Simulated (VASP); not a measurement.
# LiZn3 (P1) in VASP: further runs

The runs below take LiZn3 through single point, with r2SCAN.

All numbers are computed with VASP 6.6.1; they aren't measurements. Logs are shortened: lines on timing, memory, paths and dates and some standing lists are left out, and cuts for length are marked.

## Step 1: The cell of the first run

The typed cell holds 4 atoms: a = 4.221 Å, b = 4.300 Å, c = 4.204 Å, α = 60.44°, β = 61.40°, γ = 60.68°.

## Step 2: Single point, r2SCAN

The input, POSCAR:

```
LiZn3
1.0
   -0.0359700000      2.9513600000      3.0171200000
    3.0429100000     -0.0571200000      3.0382700000
    3.0076500000      2.9372500000     -0.0218700000
Li Zn
1 3
Direct
    0.9931728556      0.9967435946      0.9993166705
    0.2347100000      0.2415000000      0.3119300000
    0.7284500000      0.7558400000      0.7037900000
    0.4233400000      0.5277200000      0.5339900000
```

The input, INCAR.step1:

```
SYSTEM = LiZn3
PREC = Accurate ; ENCUT = 520
ISMEAR = -1 ; SIGMA = 0.1
LREAL = .False. ; LASPH = .True.
NELM = 80 ; NBANDS = 28
GGA = PE ; ALGO = Normal
EDIFF = 1E-4 ; LWAVE = .True.
LCHARG = .False.
```

The input, INCAR.step2:

```
SYSTEM = LiZn3
PREC = Accurate ; ENCUT = 520
EDIFF = 1E-6 ; ISMEAR = -1
SIGMA = 0.1 ; LREAL = .False.
LASPH = .True. ; NELM = 80
ALGO = Normal ; ISIF = 2
LWAVE = .False. ; LCHARG = .False.
METAGGA = R2SCAN ; LMIXTAU = .True.
NBANDS = 28 ; ISTART = 1
```

The input, KPOINTS:

```
regular mesh
0
Gamma
  5 5 5
  0 0 0
```

Potentials or basis: VASP PAW PBE potentials, release 64 (Li_sv, Zn).

On the command line:

```
cat potpaw_PBE.64/Li_sv/POTCAR potpaw_PBE.64/Zn/POTCAR > POTCAR
cp INCAR.step1 INCAR
mpirun -np 1 vasp_std > vasp.out
cp INCAR.step2 INCAR
mpirun -np 1 vasp_std > vasp.out
```

OUTCAR:

```text
SYSTEM = LiZn3
   PREC = Accurate
   ENCUT = 520
   EDIFF = 1E-6
   ISMEAR = -1
   LREAL = .False.
   LASPH = .True.
   NELM = 80
   ISIF = 2
   METAGGA = R2SCAN
   ISTART = 1

 ion  position               nearest neighbor table
   1  0.993  0.997  0.999-   2 2.39   3 2.46   3 2.58   2 2.67   2 2.67   3 2.68   2 2.75   3 2.76

   2  0.235  0.242  0.312-   1 2.39   4 2.41   4 2.53   3 2.65   1 2.67   1 2.67   4 2.71   1 2.75
                             3 2.79   4 2.84   3 3.04
   3  0.728  0.756  0.704-   4 2.44   4 2.44   1 2.46   1 2.58   2 2.65   1 2.68   4 2.75   1 2.76
                             2 2.79   4 2.89   2 3.04
   4  0.423  0.528  0.534-   2 2.41   3 2.44   3 2.44   2 2.53   2 2.71   3 2.75   2 2.84   3 2.89

  LATTYP: Found a triclinic cell.
 ALAT       =     7.4314483196
 B/A-ratio  =     1.0090833887
 C/A-ratio  =     1.4987461523
 COS(alpha) =     0.0009091155
 COS(beta)  =     0.5337629624
 COS(gamma) =     0.8414684139

  Lattice vectors:

 A1 = (   3.1141400000,  -6.0028500000,   3.0812900000)
 A2 = (   6.1217900000,  -3.0656000000,   3.0594200000)
 A3 = (  -5.9800400000,  -8.8688700000,   3.1038800000)

Analysis of symmetry for initial positions (statically):
=====================================================================
 Subroutine PRICEL returns:
 Original cell was already a primitive cell.

 Routine SETGRP: Setting up the symmetry group for a
 triclinic supercell.

 Subroutine GETGRP returns: Found  1 space group operations
 (whereof  1 operations were pure point group operations)
 out of a pool of  2 trial point group operations.

The static configuration has the point symmetry C_1 .

Analysis of symmetry for dynamics (positions and initial velocities):
=====================================================================
 Subroutine PRICEL returns:
 Original cell was already a primitive cell.

 Routine SETGRP: Setting up the symmetry group for a
 triclinic supercell.

 Subroutine GETGRP returns: Found  1 space group operations
 (whereof  1 operations were pure point group operations)
 out of a pool of  2 trial point group operations.

The dynamic configuration has the point symmetry C_1 .

 Subroutine INISYM returns: Found  1 space group operations
 (whereof  1 operations are pure point group operations),
 and found     1 'primitive' translations

----------------------------------------------------------------------------------------

                                     Primitive cell

  volume of cell :      54.9718

  direct lattice vectors                    reciprocal lattice vectors
    -0.035970000  2.951360000  3.017120000    -0.162318064  0.167442366  0.165713899
     3.042910000 -0.057120000  3.038270000     0.162384873 -0.165060290  0.163398645
     3.007650000  2.937250000 -0.021870000     0.166255670  0.168997891 -0.163332383

  length of vectors
     4.220762109  4.300424230  4.204030730     0.286085994  0.283395243  0.287886614

  position of ions in fractional coordinates (direct lattice)
     0.993172856  0.996743595  0.999316671
     0.234710000  0.241500000  0.311930000
     0.728450000  0.755840000  0.703790000
     0.423340000  0.527720000  0.533990000

  ion indices of the primitive-cell ions
   primitive index   ion index
                 1           1
                 2           2
                 3           3
                 4           4

----------------------------------------------------------------------------------------

 KPOINTS: regular mesh

Automatic generation of k-mesh.
 Grid dimensions read from file:
 generate k-points for:    5    5    5

 Generating k-lattice:

  Cartesian coordinates                     Fractional coordinates (reciprocal lattice)
    -0.032463613  0.033488473  0.033142780     0.200000000  0.000000000  0.000000000
     0.032476975 -0.033012058  0.032679729    -0.000000000  0.200000000 -0.000000000
     0.033251134  0.033799578 -0.032666477     0.000000000  0.000000000  0.200000000

  Length of vectors
     0.057217199  0.056679049  0.057577323

  Shift w.r.t. Gamma in fractional coordinates (k-lattice)
     0.000000000  0.000000000  0.000000000

 Subroutine IBZKPT returns following result:
 ===========================================

 Found     63 irreducible k-points:

 Following reciprocal coordinates:
            Coordinates               Weight
  0.000000  0.000000  0.000000      1.000000
  0.200000  0.000000  0.000000      2.000000
  0.400000 -0.000000  0.000000      2.000000
  0.000000  0.200000 -0.000000      2.000000
  0.200000  0.200000 -0.000000      2.000000
  0.400000  0.200000  0.000000      2.000000
[... 16 lines left out ...]
 -0.200000  0.200000  0.200000      2.000000
  0.000000  0.400000  0.200000      2.000000
 [... further k-points ...]
   k-points           NKPTS =     63   k-points in BZ     NKDIM =     63   number of bands    NBANDS=     28
   number of dos      NEDOS =    301   number of ions     NIONS =      4
   total plane-waves  NPLWV =  32768
   dimension x,y,z NGX =    32 NGY =   32 NGZ =   32
   dimension x,y,z NGXF=    64 NGYF=   64 NGZF=   64
   ions per type =               1   3
   NGX,Y,Z   is equivalent  to a cutoff of  12.60, 12.37, 12.65 a.u.
   NGXF,Y,Z  is equivalent  to a cutoff of  25.21, 24.74, 25.31 a.u.
 SYSTEM =  LiZn3
   PREC   = accura    normal or accurate (medium, high low for compatibility)
   ISTART =      1    job   : 0-new  1-cont  2-samecut
   ICHARG =      0    charge: 1-file 2-atom 10-const
   ISPIN  =      1    spin polarized calculation?
   LNONCOLLINEAR =      F non collinear calculations
   LSORBIT =      F    spin-orbit coupling
   LASPH  =      T    aspherical Exc in radial PAW
   ENCUT  =  520.0 eV  38.22 Ry    6.18 a.u.   7.85  8.00  7.82*2*pi/ulx,y,z
   NELM   =     80;   NELMIN=  2; NELMDL=  0     # of ELM steps
   EDIFF  = 0.1E-05   stopping-criterion for ELM
   LREAL  =      F    real-space projection
   EDIFFG = 0.1E-04   stopping-criterion for IOM
   NSW    =      0    number of steps for IOM
   IBRION =     -1    ionic relax: 0-MD 1-quasi-New 2-CG
   NFREE  =      0    steps in history (QN), initial steepest desc. (CG)
   ISIF   =      2    stress and relaxation
   ISYM   =      2    0-nonsym 1-usesym 2-fastsym
   POTIM  = 0.5000    time-step for ionic-motion
   TEBEG  =    0.0;   TEEND  =   0.0 temperature during run
   PSTRESS=    0.0 pullay stress
   NELECT =      39.0000    total number of electrons
   NUPDOWN=      -1.0000    fix difference up-down
   EMIN   =  10.00;   EMAX   =-10.00  energy-range for DOS
   EFERMI =   0.00;   METHOD = LEGACY
   ISMEAR =    -1;   SIGMA  =   0.10  broadening in eV -4-tet -1-fermi 0-gaus
   EFERMI_NEDOS =   21; number of points for ismear=-14 and -15
   IALGO  =     38    algorithm
   IMIX   =      4    mixing-type and parameters
     AMIX     =   0.40;   BMIX     =  1.00
     AMIX_MAG =   1.60;   BMIX_MAG =  1.00
  volume/ion in A,a.u.               =      13.74        92.74
  Fermi-wavevector in a.u.,A,eV,Ry     =   1.460102  2.759192 29.006226  2.131897
  Thomas-Fermi vector in A             =   2.576591
   LORBIT       =      0    0 simple, 1 ext, 2 COOP (PROOUT), +10 PAW based schemes
   METAGGA = R2SCAN    functional components
   LHFCALC =     F    Hartree Fock is set to
   AEXX    =    0.0000 exact exchange contribution
   IVDW    =     0    specifies the selected vdW correction
   LEPSILON=     F    determine dielectric tensor
   LRPA    =     F    only Hartree local field effects (RPA)
 non-spin polarized calculation
  energy-cutoff  :      520.00
  volume of cell :       54.97
 maximum number of plane-waves:      1492
   NGX = 15   NGY = 15   NGZ = 15

 number of electron      38.9999990 magnetization

 Free energy of the ion-electron system (eV)
  ---------------------------------------------------
  ext. energy  EPLUGINS =         0.00000000
  ---------------------------------------------------
  free energy    TOTEN  =       -29.49957571 eV

  energy without entropy =      -29.46526361  energy(sigma->0) =      -29.48241966

 E-fermi :   2.9345     XC(G=0): -12.1197

 val. band max:        2.9157613543   @ k =   0.2000  -0.4000   0.2000
 cond. band min:       2.9609800713   @ k =   0.2000   0.2000  -0.0000
 fundamental gap:      0.0452187171
 Fermi energy:         2.9345049201

 k-point     1 :       0.0000    0.0000    0.0000
  band No.  band energies     occupation
      1     -44.8299      2.00000
      2      -7.1980      2.00000
      3      -5.5214      2.00000
      4      -5.5059      2.00000
      5      -5.2374      2.00000
      6      -5.2326      2.00000
[... 20 lines left out ...]
     27       9.4843      0.00000
     28       9.8676      0.00000

 k-point     2 :       0.2000    0.0000    0.0000
  band No.  band energies     occupation
      1     -44.8298      2.00000
      2      -6.7566      2.00000
      3      -5.5181      2.00000
      4      -5.4659      2.00000
      5      -5.3234      2.00000
      6      -5.2276      2.00000
[... 20 lines left out ...]
     27      10.6167      0.00000
     28      12.4379      0.00000

 k-point     3 :       0.4000   -0.0000    0.0000
  band No.  band energies     occupation
      1     -44.8295      2.00000
      2      -5.8899      2.00000
      3      -5.5096      2.00000
      4      -5.3437      2.00000
      5      -5.2598      2.00000
      6      -5.2077      2.00000
[... 20 lines left out ...]
     27      13.2074      0.00000
     28      15.9303      0.00000

 k-point     4 :       0.0000    0.2000   -0.0000
  band No.  band energies     occupation
      1     -44.8298      2.00000
      2      -6.7605      2.00000
      3      -5.5226      2.00000
      4      -5.4475      2.00000
      5      -5.3176      2.00000
      6      -5.2552      2.00000
[... 578 lines left out ...]
     27      13.0561      0.00000
     28      16.7929      0.00000

 k-point    23 :      -0.2000    0.2000    0.2000
  band No.  band energies     occupation
      1     -44.8295      2.00000
      2      -5.9851      2.00000
      3      -5.5077      2.00000
      4      -5.3948      2.00000
      5      -5.2984      2.00000
      6      -5.1687      2.00000
[... 20 lines left out ...]
     27      13.9144      0.00000
     28      15.5566      0.00000

 k-point    24 :       0.0000    0.4000    0.2000
  band No.  band energies     occupation
      1     -44.8296      2.00000
      2      -5.9015      2.00000
      3      -5.5107      2.00000
      4      -5.3936      2.00000
      5      -5.3257      2.00000
      6      -5.2557      2.00000
[... 20 lines left out ...]
     27      13.7521      0.00000
     28      15.5026      0.00000

 [... further k-points ...]

------------------------ aborting loop because EDIFF is reached ----------------------------------------

  FORCE on cell =-STRESS in cart. coord.  units (eV):
  Direction    XX          YY          ZZ          XY          YZ          ZX
  --------------------------------------------------------------------------------------
  -------------------------------------------------------------------------------------
  Total        0.9247334      1.2969204      1.0857104      0.6330859      0.4780085     -0.1905627
  in kB       26.9517831     37.7993449     31.6435321     18.4515829     13.9317792     -5.5540394
  external PRESSURE =      32.1315534 kB  Pullay stress =       0.0000000 kB

 VOLUME and BASIS-vectors are now :
 -----------------------------------------------------------------------------
  energy-cutoff  :      520.00
  volume of cell :       54.97
      direct lattice vectors                 reciprocal lattice vectors
    -0.035970000  2.951360000  3.017120000    -0.162318064  0.167442366  0.165713899
     3.042910000 -0.057120000  3.038270000     0.162384873 -0.165060290  0.163398645
     3.007650000  2.937250000 -0.021870000     0.166255670  0.168997891 -0.163332383

 POSITION                                       TOTAL-FORCE (eV/Angst)
 -----------------------------------------------------------------------------------
      6.00287      5.80952      6.00304         0.239955     -0.039671     -0.183169
      1.66460      1.59514      1.43507        -0.549497     -0.999616      0.022266
      4.39050      4.17395      4.47888         0.822053      0.456197     -0.126459
      3.19663      2.78775      2.86895        -0.512510      0.583090      0.287361
 -----------------------------------------------------------------------------------
    total drift:                                0.058984      0.017147      0.004936

  FREE ENERGIE OF THE ION-ELECTRON SYSTEM (eV)
  ---------------------------------------------------
  free  energy   TOTEN  =       -29.4995757150 eV

  energy  without entropy=      -29.4652636121  energy(sigma->0) =      -29.48241966
```

Wall time 4.3 min (1 thread of Intel Xeon Platinum 8259CL at 2.50GHz (Skylake/Cascade Lake), shared host); peak memory 0.22 GiB.

Results:

```yaml
Free_energy: -29.4996 eV
Largest_force: 1.141 eV/Å
Band_gap_on_the_k_mesh: zero (an odd number of electrons rules out a gap without spin polarisation)
```

Forces in eV/Å, atoms in the order of the input:
```
Li   0.240 -0.040 -0.183
Zn  -0.549 -1.000  0.022
Zn   0.822  0.456 -0.126
Zn  -0.513  0.583  0.287
```

Levels at points of the mesh, in eV from the Fermi level:
```tsv
k point	band 17	band 18	band 19	band 20	band 21	band 22	band 23	band 24
(0.00, 0.00, 0.00)	-7.29	2.19	2.66	3.01	3.32	3.58	3.73	3.93
```

Caveat: the k points lie up to 0.36 Å⁻¹ apart, too coarse for converged energies and pressures of a metal; the cutoff is under 1.25 times the usual one of these potentials, so pressure, stress and relaxed cells hold a basis-set (Pulay) error; the PAW data sets were made with another functional, which shifts forces and pressure a little.

## Step 3: Single point, r2SCAN

POSCAR, as its differences from that of step 2:

```diff
@@ -8,3 +8,3 @@
 Direct
-    0.9931728556      0.9967435946      0.9993166705
+    0.9918471444      0.9954364054      1.0006233295
     0.2347100000      0.2415000000      0.3119300000
```

The input, INCAR.step1:

```
ALGO = Normal
EDIFF = 1E-4
ENCUT = 520
GGA = PE
ISMEAR = -1
LASPH = T
LCHARG = F
LREAL = F
LWAVE = T
NBANDS = 28
NELM = 80
PREC = Accurate
SIGMA = 0.1
```

The input, INCAR.step2:

```
ALGO = Normal
EDIFF = 1E-6
ENCUT = 520
ISIF = 2
ISMEAR = -1
ISTART = 1
LASPH = T
LCHARG = F
LMIXTAU = T
LREAL = F
LWAVE = F
METAGGA = R2SCAN
NBANDS = 28
NELM = 80
PREC = Accurate
SIGMA = 0.1
```

The input, KPOINTS:

```
k-points
0
Gamma
  5 5 5
```

Potentials or basis: VASP PAW PBE potentials, release 64 (Li_sv, Zn).

On the command line:

```
cat potpaw_PBE.64/Li_sv/POTCAR potpaw_PBE.64/Zn/POTCAR > POTCAR
cp INCAR.step1 INCAR
mpirun -np 1 vasp_std > vasp.out
cp INCAR.step2 INCAR
mpirun -np 1 vasp_std > vasp.out
```

It took 4.3 min on 1 thread of Intel Xeon Platinum 8259CL at 2.50GHz (Skylake/Cascade Lake), shared host; peak memory 0.23 GiB.

Results (log left out):

```yaml
Free_energy: -29.5008 eV
Largest_force: 1.135 eV/Å
Band_gap_on_the_k_mesh: zero (an odd number of electrons rules out a gap without spin polarisation)
```

Forces in eV/Å, atoms in the order of the input:
```
Li   0.230 -0.043 -0.135
Zn  -0.544 -0.996  0.003
Zn   0.828  0.458 -0.146
Zn  -0.513  0.581  0.277
```

Levels at points of the mesh, in eV from the Fermi level:
```tsv
k point	band 18	band 19	band 20	band 21	band 22	band 23
(0.00, 0.00, 0.00)	2.19	2.66	3.01	3.32	3.58	3.73
```

Caveat: the k points lie up to 0.36 Å⁻¹ apart, too coarse for converged energies and pressures of a metal; the cutoff is under 1.25 times the usual one of these potentials, so pressure, stress and relaxed cells hold a basis-set (Pulay) error; the PAW data sets were made with another functional, which shifts forces and pressure a little.

## Step 4: Single point, r2SCAN

POSCAR, as its differences from that of step 3:

```diff
@@ -8,3 +8,3 @@
 Direct
-    0.9918471444      0.9954364054      1.0006233295
+    0.9951614224      0.9987043783      0.9973566819
     0.2347100000      0.2415000000      0.3119300000
```

The input, INCAR.step1:

```
  PREC = Accurate
  ENCUT = 520
  ISMEAR = -1
  SIGMA = 0.1
  LREAL = False
  LASPH = True
  NELM = 100
  NBANDS = 28
  GGA = PE
  ALGO = Normal
  EDIFF = 1E-4
  LWAVE = True
  LCHARG = False
```

The input, INCAR.step2:

```
  PREC = Accurate
  ENCUT = 520
  EDIFF = 1E-6
  ISMEAR = -1
  SIGMA = 0.1
  LREAL = False
  LASPH = True
  NELM = 100
  ALGO = Normal
  ISIF = 2
  LWAVE = False
  LCHARG = False
  METAGGA = R2SCAN
  LMIXTAU = True
  NBANDS = 28
  ISTART = 1
```

The input, KPOINTS:

```
regular mesh
0
Gamma
  5 5 5
```

On the command line:

```
cat potpaw_PBE.64/Li_sv/POTCAR potpaw_PBE.64/Zn/POTCAR > POTCAR
cp INCAR.step1 INCAR
mpirun -np 1 vasp_std > vasp.out
cp INCAR.step2 INCAR
mpirun -np 1 vasp_std > vasp.out
```

It took 4.1 min on 1 thread of Intel Xeon Platinum 8259CL at 2.50GHz (Skylake/Cascade Lake), shared host; peak memory 0.22 GiB.

The run converged. Its results:

```
Free energy            : -29.4970 eV
Largest force          : 1.154 eV/Å
Band gap on the k mesh : zero (an odd number of electrons rules out a gap without spin polarisation)
```

Forces on the atoms (eV/Å):
```
Li   0.260 -0.029 -0.235
Zn  -0.560 -1.008  0.044
Zn   0.813  0.453 -0.105
Zn  -0.513  0.585  0.296
```

Levels at points of the mesh, in eV from the Fermi level:
```csv
k point,band 16,band 17,band 18,band 19,band 20,band 21,band 22,band 23,band 24,band 25
"(0.00, 0.00, 0.00)",-7.32,-7.29,2.19,2.66,3.01,3.31,3.58,3.72,3.93,5.81
```

Caveat: the k points lie up to 0.36 Å⁻¹ apart, too coarse for converged energies and pressures of a metal; the cutoff is under 1.25 times the usual one of these potentials, so pressure, stress and relaxed cells hold a basis-set (Pulay) error; the PAW data sets were made with another functional, which shifts forces and pressure a little.

(Continued in part 2 of 2.)
